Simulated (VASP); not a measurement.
# BPO4: NMR shieldings

Wanted: the shieldings and field gradients at the nuclei of BPO4. The cell has space group P3_121. The start is a cell from a database of measured crystal structures.

Method: LDA; plane waves and PAW (P, O, B), in the first sound run; inputs show where later runs differ, in VASP 6.6.1.

## (1) The structure

Symmetry: P3_121, No. 152, trigonal system. Conventional cell: a = 4.461 Å, b = 4.461 Å, c = 9.900 Å, α = 90.00°, β = 90.00°, γ = 120.00°. Nearest to P lie 4 O at 1.51 to 1.53 Å. Nearest to O lie 1 B at 1.45 Å and 1 P at 1.53 Å. O has 1 B at 1.47 Å and 1 P at 1.51 Å nearest. Nearest to B lie 4 O at 1.45 to 1.47 Å. Farther neighbours and most contacts between anions are not listed.

## (2) Ground state

A ground-state run shows first whether the cell has a gap, which the response steps need; its size sets how fine their mesh has to be.

Input file INCAR:

```
SYSTEM = BPO4
PREC = Accurate
ENCUT = 520
EDIFF = 1E-07
NELM = 100
ISMEAR = 0
SIGMA = 0.01
LREAL = .FALSE.
ALGO = Normal
GGA = CA
NBANDS = 66
LORBIT = 11
LWAVE = .FALSE.
LCHARG = .FALSE.
KPAR = 4
NCORE = 2
```

Input file POSCAR:

```
BPO4
1.0
    4.4605000000      0.0000000000      0.0000000000
   -2.2302500000      3.8629063136      0.0000000000
    0.0000000000      0.0000000000      9.9000000000
P O B
3 12 3
Direct
    0.5361000000      0.5361000000      0.5000000000
    0.0000000000      0.4639000000      0.1666666667
    0.4639000000      0.0000000000      0.8333333333
    0.5931000000      0.8646000000      0.9484333333
    0.1354000000      0.7285000000      0.2817666667
    0.2715000000      0.4069000000      0.6151000000
    0.8646000000      0.5931000000      0.0515666667
    0.7285000000      0.1354000000      0.7182333333
    0.4069000000      0.2715000000      0.3849000000
    0.5948000000      0.8768000000      0.4439433333
    0.1232000000      0.7180000000      0.7772766667
    0.2820000000      0.4052000000      0.1106100000
    0.8768000000      0.5948000000      0.5560566667
    0.7180000000      0.1232000000      0.2227233333
    0.4052000000      0.2820000000      0.8893900000
    0.5362000000      0.5362000000      0.0000000000
    0.0000000000      0.4638000000      0.6666666667
    0.4638000000      0.0000000000      0.3333333333
```

Input file KPOINTS:

```
Automatic mesh
0
Gamma
5 5 2
0 0 0
```

Potentials, in the order of the species: P, O and B (PBE family, release 64).

Launch:

```console
mpirun -np 8 vasp_std
```

The runs that follow: shielding tensors. Settings of the main run: PAW datasets (P, O, B), PAW release LDA 64, 4×4×2 k-mesh, ENCUT 520 eV, ISMEAR 0, SIGMA 0.01 eV.

Q: Predict the P, isotropic shielding; and O, isotropic shielding.

At LDA the isotropic shieldings are P 329.8 ppm; O 159.8, 165.3 ppm; B 97.9 ppm. The widest tensor is that of O10, with a span (largest less smallest principal value) of 63.3 ppm. The largest field gradient is Vzz = 121 V/Å² at O5.

```
P, isotropic shielding : 329.8 ppm
O, isotropic shielding : 159.8, 165.3 ppm
B, isotropic shielding : 97.9 ppm
```

Shifts were not obtained, since a shift is the shielding of a reference compound, computed alike, less these values; differences between sites of one element need no reference, and the more shielded site has the lower shift. The G = 0 term is the part set by the sample's shape, taken here for a sphere. No finer mesh was run. The cell has space group P3_121. The atoms weren't relaxed and carry forces of up to 0.59 eV/Å at LDA in the first shielding run, so the numbers belong to the given coordinates, and a relaxation would change them.

Run times and hardware (VASP, LDA, BPO4, 18 atoms, cutoff 520 eV), all on 8 MPI ranks of Intel Xeon Platinum 8259CL at 2.50GHz (Skylake/Cascade Lake), shared host:

| run | k-mesh | wall time |
| --- | --- | --- |
| SCF | 5×5×2 | 41 s |
| NMR shieldings and field gradients | 4×4×2 | 26 min |

[Lines on the potential files, build, host, timing and source positions are cut from VASP's logs without a mark.]

[Logs are printed without paths, hosts, clocks, repeated set-up lines and the standing remarks that a program may print on its own settings, such as how far it seeks lower states.]

[Hosts, paths, dates, database ids (printed as entryN), source tags and the programs' standing remarks are cut or masked in the printed files.]
